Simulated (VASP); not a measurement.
# CaHBr in VASP: notebook, part 2 of 2

VASP 6.6.1. Earlier steps stand in the parts before.

## (3) Single point, PBE0

The input, POSCAR:

```
CaHBr
1.0
    3.7301671325      0.0000000000      0.0000000000
    0.0000000000      3.7301671325      0.0000000000
    0.0000000000      0.0000000000     33.7000000000
Br Ca H
2 2 2
Direct
    0.0000000000      0.5000000000      0.4221900662
    0.5000000000      0.0000000000      0.5778099338
    0.5000000000      0.0000000000      0.4620996269
    0.0000000000      0.5000000000      0.5379003731
    0.5000000000      0.5000000000      0.5000000000
    0.0000000000      0.0000000000      0.5000000000
```

The input, INCAR.step1:

```
SYSTEM = CaHBr
PREC     = Accurate       ! precision mode
ENCUT    = 520            ! plane-wave cutoff, eV
EDIFF    = 1E-5           ! SCF threshold, eV
ISMEAR   = 0              ! smearing method
SIGMA    = 0.01           ! smearing width, eV
LREAL    = .FALSE.        ! projectors in reciprocal space
LASPH    = .TRUE.         ! aspherical terms in the spheres
NELM     = 60             ! most SCF steps
ALGO     = Normal         ! electronic algorithm
ISIF     = 2              ! what is computed and relaxed
LWAVE    = .TRUE.         ! write WAVECAR
LCHARG   = .FALSE.        ! write CHGCAR
LDIPOL   = .TRUE.       
IDIPOL   = 3            
DIPOL    = 0.5 0.5 0.500
GGA      = PE             ! functional
NBANDS   = 27             ! bands
LUSENCCL = .FALSE.
```

The input, INCAR.step2:

```
SYSTEM = CaHBr
PREC     = Accurate       ! precision mode
ENCUT    = 520            ! plane-wave cutoff, eV
EDIFF    = 1E-7           ! SCF threshold, eV
ISMEAR   = 0              ! smearing method
SIGMA    = 0.01           ! smearing width, eV
LREAL    = .FALSE.        ! projectors in reciprocal space
LASPH    = .TRUE.         ! aspherical terms in the spheres
NELM     = 60             ! most SCF steps
ALGO     = Normal         ! electronic algorithm
ISIF     = 2              ! what is computed and relaxed
LWAVE    = .FALSE.        ! write WAVECAR
LCHARG   = .FALSE.        ! write CHGCAR
LDIPOL   = .TRUE.       
IDIPOL   = 3            
DIPOL    = 0.5 0.5 0.500
GGA      = PE             ! functional
LHFCALC  = .TRUE.         ! exact exchange
AEXX     = 0.25           ! exact-exchange fraction
PRECFOCK = Fast         
ISTART   = 1            
NBANDS   = 27             ! bands
LUSENCCL = .FALSE.
```

The input, KPOINTS:

```
Automatic mesh
0
G
  4 4 1
  0 0 0
```

Potentials or basis: VASP PAW PBE potentials, release 64 (Br, Ca_sv, H).

On the command line:

```sh
cat potpaw_PBE.64/Br/POTCAR potpaw_PBE.64/Ca_sv/POTCAR potpaw_PBE.64/H/POTCAR > POTCAR
cp INCAR.step1 INCAR
mpirun -np 1 vasp_std > vasp.out
cp INCAR.step2 INCAR
mpirun -np 1 vasp_std > vasp.out
```

OUTCAR:

```text
SYSTEM = CaHBr
   PREC = Accurate
   ENCUT = 520
   EDIFF = 1E-7
   ISMEAR = 0
   LREAL = .FALSE.
   LASPH = .TRUE.
   NELM = 60
   ISIF = 2
   GGA = PE
   LHFCALC = .TRUE.
   AEXX = 0.25
   PRECFOCK = Fast
   ISTART = 1

 ion  position               nearest neighbor table
   1  0.000  0.500  0.422-   3 2.96   3 2.96   3 2.96   3 2.96
   2  0.500  0.000  0.578-   4 2.96   4 2.96   4 2.96   4 2.96
   3  0.500  0.000  0.462-   1 2.96   1 2.96   1 2.96   1 2.96
   4  0.000  0.500  0.538-   2 2.96   2 2.96   2 2.96   2 2.96
   5  0.500  0.500  0.500-
   6  0.000  0.000  0.500-

  LATTYP: Found a simple tetragonal cell.
 ALAT       =     3.7301671325
 C/A-ratio  =     9.0344477346

  Lattice vectors:

 A1 = (   3.7301671325,   0.0000000000,   0.0000000000)
 A2 = (   0.0000000000,   3.7301671325,   0.0000000000)
 A3 = (   0.0000000000,   0.0000000000,  33.7000000000)

Analysis of symmetry for initial positions (statically):
=====================================================================
 Subroutine PRICEL returns:
 Original cell was already a primitive cell.

 Routine SETGRP: Setting up the symmetry group for a
 simple tetragonal supercell.

 Subroutine GETGRP returns: Found 16 space group operations
 (whereof  8 operations were pure point group operations)
 out of a pool of 16 trial point group operations.

The static configuration has the point symmetry D_2d.
 The point group associated with its full space group is D_4h.

Analysis of symmetry for dynamics (positions and initial velocities):
=====================================================================
 Subroutine PRICEL returns:
 Original cell was already a primitive cell.

 Routine SETGRP: Setting up the symmetry group for a
 simple tetragonal supercell.

 Subroutine GETGRP returns: Found 16 space group operations
 (whereof  8 operations were pure point group operations)
 out of a pool of 16 trial point group operations.

The dynamic configuration has the point symmetry D_2d.
 The point group associated with its full space group is D_4h.

 Subroutine INISYM returns: Found 16 space group operations
 (whereof  8 operations are pure point group operations),
 and found     1 'primitive' translations

----------------------------------------------------------------------------------------

                                     Primitive cell

  volume of cell :     468.9067

  direct lattice vectors                    reciprocal lattice vectors
     3.730167133  0.000000000  0.000000000     0.268084503  0.000000000  0.000000000
     0.000000000  3.730167133  0.000000000     0.000000000  0.268084503  0.000000000
     0.000000000  0.000000000 33.700000000     0.000000000  0.000000000  0.029673591

  length of vectors
     3.730167133  3.730167133 33.700000000     0.268084503  0.268084503  0.029673591

  position of ions in fractional coordinates (direct lattice)
     0.000000000  0.500000000  0.422190066
     0.500000000  0.000000000  0.577809934
     0.500000000  0.000000000  0.462099627
     0.000000000  0.500000000  0.537900373
     0.500000000  0.500000000  0.500000000
[... 47 lines left out ...]
   total plane-waves  NPLWV = 197568
   dimension x,y,z NGX =    28 NGY =   28 NGZ =  252
   dimension x,y,z NGXF=    56 NGYF=   56 NGZF=  504
   ions per type =               2   2   2
   NGX,Y,Z   is equivalent  to a cutoff of  12.48, 12.48, 12.43 a.u.
   NGXF,Y,Z  is equivalent  to a cutoff of  24.96, 24.96, 24.86 a.u.
 SYSTEM =  CaHBr
   PREC   = accura    normal or accurate (medium, high low for compatibility)
   ISTART =      1    job   : 0-new  1-cont  2-samecut
   ICHARG =      0    charge: 1-file 2-atom 10-const
   ISPIN  =      1    spin polarized calculation?
   LNONCOLLINEAR =      F non collinear calculations
   LSORBIT =      F    spin-orbit coupling
   LASPH  =      T    aspherical Exc in radial PAW
   ENCUT  =  520.0 eV  38.22 Ry    6.18 a.u.   6.94  6.94 62.66*2*pi/ulx,y,z
   NELM   =     60;   NELMIN=  2; NELMDL=  0     # of ELM steps
   EDIFF  = 0.1E-06   stopping-criterion for ELM
   LREAL  =      F    real-space projection
   EDIFFG = 0.1E-05   stopping-criterion for IOM
   NSW    =      0    number of steps for IOM
   IBRION =     -1    ionic relax: 0-MD 1-quasi-New 2-CG
   NFREE  =      0    steps in history (QN), initial steepest desc. (CG)
   ISIF   =      2    stress and relaxation
   ISYM   =      3    0-nonsym 1-usesym 2-fastsym
   POTIM  = 0.5000    time-step for ionic-motion
   TEBEG  =    0.0;   TEEND  =   0.0 temperature during run
   PSTRESS=    0.0 pullay stress
   NELECT =      36.0000    total number of electrons
   NUPDOWN=      -1.0000    fix difference up-down
   EMIN   =  10.00;   EMAX   =-10.00  energy-range for DOS
   EFERMI =   0.00;   METHOD = LEGACY
   ISMEAR =     0;   SIGMA  =   0.01  broadening in eV -4-tet -1-fermi 0-gaus
   EFERMI_NEDOS =   21; number of points for ismear=-14 and -15
   IALGO  =     38    algorithm
   IMIX   =      1    mixing-type and parameters
     AMIX     =   0.40;   BMIX     =  1.00
     AMIX_MAG =   1.60;   BMIX_MAG =  1.00
  volume/ion in A,a.u.               =      78.15       527.39
  Fermi-wavevector in a.u.,A,eV,Ry     =   0.695793  1.314858  6.586963  0.484128
  Thomas-Fermi vector in A             =   1.778664
   LORBIT       =      0    0 simple, 1 ext, 2 COOP (PROOUT), +10 PAW based schemes
   GGA     = PE    functional components
   LHFCALC =     T    Hartree Fock is set to
   PRECFOCK=fast      Normal, Fast or Accurate (Low or Medium for compatibility)
   ENCUT4O =  -1.0   cutoff for four orbital integrals eV
   NKREDX  =     1    reduce k-point grid by
   NKREDY  =     1    reduce k-point grid by
   NKREDZ  =     1    reduce k-point grid by
   AEXX    =    0.2500 exact exchange contribution
   HFSCREEN=    0.0000 screening length (either q_TF or 0.3 A-1)
   HFSCREENC=   0.0000 screening length for correlation (either q_TF or 0.3 A-1)
   ENCUTFOCK=  -1.0 apply spherical cutoff to Coloumb kernel
   IVDW    =     0    specifies the selected vdW correction
   LEPSILON=     F    determine dielectric tensor
   LRPA    =     F    only Hartree local field effects (RPA)
 non-spin polarized calculation
 Gauss-broadening in eV      SIGMA  =   0.01
  energy-cutoff  :      520.00
  volume of cell :      468.91
 maximum number of plane-waves:     12674
 NGX is ok and might be reduce to    28
  NGX = 16; NGY = 16; NGZ =144

 number of electron      35.9999982 magnetization

 dipolmoment           0.000000      0.000000      0.000000 electrons x Angstroem

 Free energy of the ion-electron system (eV)
  ---------------------------------------------------
  ext. energy  EPLUGINS =         0.00000000
  ---------------------------------------------------
  free energy    TOTEN  =       -25.69888815 eV

  energy without entropy =      -25.69888815  energy(sigma->0) =      -25.69888815

 E-fermi :  -5.8326     XC(G=0):  -1.9144

 val. band max:       -6.0068882035   @ k =   0.0000   0.0000   0.0000
 cond. band min:       0.2004404619   @ k =   0.0000   0.0000   0.0000
 fundamental gap:      6.2073286654
 Fermi energy:        -5.8325756201

 k-point     1 :       0.0000    0.0000    0.0000
  band No.  band energies     occupation
      1     -47.5083      2.00000
      2     -47.4824      2.00000
      3     -27.1999      2.00000
      4     -27.0401      2.00000
      5     -27.0126      2.00000
      6     -27.0126      2.00000
[... 169 lines left out ...]
     26       4.4827      0.00000
     27       4.4835      0.00000

------------------------ aborting loop because EDIFF is reached ----------------------------------------

 vacuum level on the upper side and lower side of the slab       (xc-potential included)        -0.004        -0.004

  FORCE on cell =-STRESS in cart. coord.  units (eV):
  Direction    XX          YY          ZZ          XY          YZ          ZX
  --------------------------------------------------------------------------------------
  -------------------------------------------------------------------------------------
  Total        2.5121845      2.5121845      1.3541619      0.0000000      0.0000000      0.0000000
  in kB        8.5837219      8.5837219      4.6269486      0.0000000      0.0000000      0.0000000
  external PRESSURE =       7.2647974 kB  Pullay stress =       0.0000000 kB

 VOLUME and BASIS-vectors are now :
 -----------------------------------------------------------------------------
  energy-cutoff  :      520.00
  volume of cell :      468.91
      direct lattice vectors                 reciprocal lattice vectors
     3.730167133  0.000000000  0.000000000     0.268084503  0.000000000  0.000000000
     0.000000000  3.730167133  0.000000000     0.000000000  0.268084503  0.000000000
     0.000000000  0.000000000 33.700000000     0.000000000  0.000000000  0.029673591

 POSITION                                       TOTAL-FORCE (eV/Angst)
 -----------------------------------------------------------------------------------
      0.00000      1.86508     14.22781         0.000000     -0.000000     -0.243559
      1.86508      0.00000     19.47219         0.000000     -0.000000      0.243559
      1.86508      0.00000     15.57276         0.000000     -0.000000     -0.061570
      0.00000      1.86508     18.12724         0.000000      0.000000      0.061570
      1.86508      1.86508     16.85000         0.000000      0.000000      0.000000
      0.00000      0.00000     16.85000         0.000000      0.000000      0.000000
 -----------------------------------------------------------------------------------
    total drift:                               -0.000000     -0.000000     -0.000001

  FREE ENERGIE OF THE ION-ELECTRON SYSTEM (eV)
  ---------------------------------------------------
  free  energy   TOTEN  =       -25.6988881521 eV

  energy  without entropy=      -25.6988881521  energy(sigma->0) =      -25.69888815

 vacuum level on the upper side and lower side of the slab         1.882         1.882
```

It took 1.7 min on 1 × NVIDIA H100 80GB with 1 thread of AMD EPYC 7R13 (Zen 3), shared host; peak memory 1.4 GiB.

What came out:

* Free energy: -25.6989 eV
* Largest force: 0.244 eV/Å
* Band gap on the k mesh: 6.21 eV

Forces on the atoms (eV/Å):
```
Br   0.000  0.000 -0.244
Br   0.000  0.000  0.244
Ca   0.000  0.000 -0.062
Ca   0.000  0.000  0.062
H    0.000  0.000  0.000
H    0.000  0.000  0.000
```

Levels at points of the mesh, in eV from the valence-band top:
| k point | band 16 | band 17 | band 18 | band 19 | band 20 | band 21 |
| --- | --- | --- | --- | --- | --- | --- |
| (0.00, 0.00, 0.00) | -0.83 | -0.59 | 0.00 | 6.21 | 6.75 | 7.45 |
| (0.50, 0.00, 0.00) | -0.79 | -0.60 | -0.60 | 6.87 | 6.87 | 8.14 |
| (0.50, 0.50, 0.00) | -1.49 | -1.15 | -1.15 | 6.65 | 6.65 | 8.40 |

Caveat: the k points lie up to 0.42 Å⁻¹ apart; the PAW data sets were made with another functional, which shifts forces and pressure a little.
